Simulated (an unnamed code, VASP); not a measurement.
Si: VASP beside the unnamed code

File INCAR:

```
PREC = Accurate ; ENCUT = 520
EDIFF = 1E-7 ; ISMEAR = 0
SIGMA = 0.05 ; LREAL = False
LASPH = True ; NELM = 60
ALGO = Normal ; ISIF = 2
LWAVE = False ; LCHARG = True
GGA = PE ; LELF = True
LVHAR = True ; NBANDS = 11
```

The input KPOINTS:

```
Automatic mesh
0
Gamma
  10 10 10
```

POSCAR

```
Si
1.0
    0.0000000000      2.8461966834      2.6463936762
    2.8461966834      0.0000000000      2.6463936762
    2.8461966834      2.8461966834      0.0000000000
Si
2
Direct
    0.5000000000      0.5000000000      0.5000000000
    0.7500000000      0.7500000000      0.7500000000
```

Input for the unnamed code:

```yaml
crystal:
  lattice:
    - [0.0, 2.8461966834, 2.6463936762]
    - [2.8461966834, 0.0, 2.6463936762]
    - [2.8461966834, 2.8461966834, 0.0]
  atoms:
    - { symbol: Si, position: [0.5, 0.5, 0.5] }
    - { symbol: Si, position: [0.75, 0.75, 0.75] }
basis:
  ecutwfc: 420
kpoints:
  mp_grid: { grid: [10, 10, 10] }
hamiltonian:
  xc: pbe
scf:
  occupations: { method: gaussian, width: 0.05 }
output:
  forces: true
  stress: true
  eigenvalues: true
```

Alike in both runs: task single point; functional PBE; k mesh 10 × 10 × 10; occupations gaussian, width 0.05 eV; no spin polarisation.

```csv
,VASP,unnamed code
version,VASP 6.6.1,unnamed code
potentials or method,"VASP PAW PBE potentials, release 64 (Si), cutoff 520 eV","scalar-relativistic, plane waves, PAW"
valence electrons in the cell,8,8
```

|  | VASP | unnamed code | unnamed code less VASP |
| --- | --- | --- | --- |
| gap on the k mesh at the Fermi level (eV) | none | none | - |
| pressure (GPa) | -3.9 | -3.9 | +0.07 |
| traceless stress, the component that is largest in VASP (GPa) | 4.05 | 4.04 | -0.012 |

A gap of «none» marks a metal or a gap that the smearing closes.

Run times:

- unnamed code: 2 s of wall time on 1 thread of an Arm Neoverse V1, started by `dft run input.yaml --threads 1 --pin off --max-ram 2048MiB --backend cpu --events-out ev --progress --plain --runs-dir out`.

Each run was timed once on a host shared with other jobs, which can slow it. A time includes anything else that the run computed. The unnamed code was a development build.
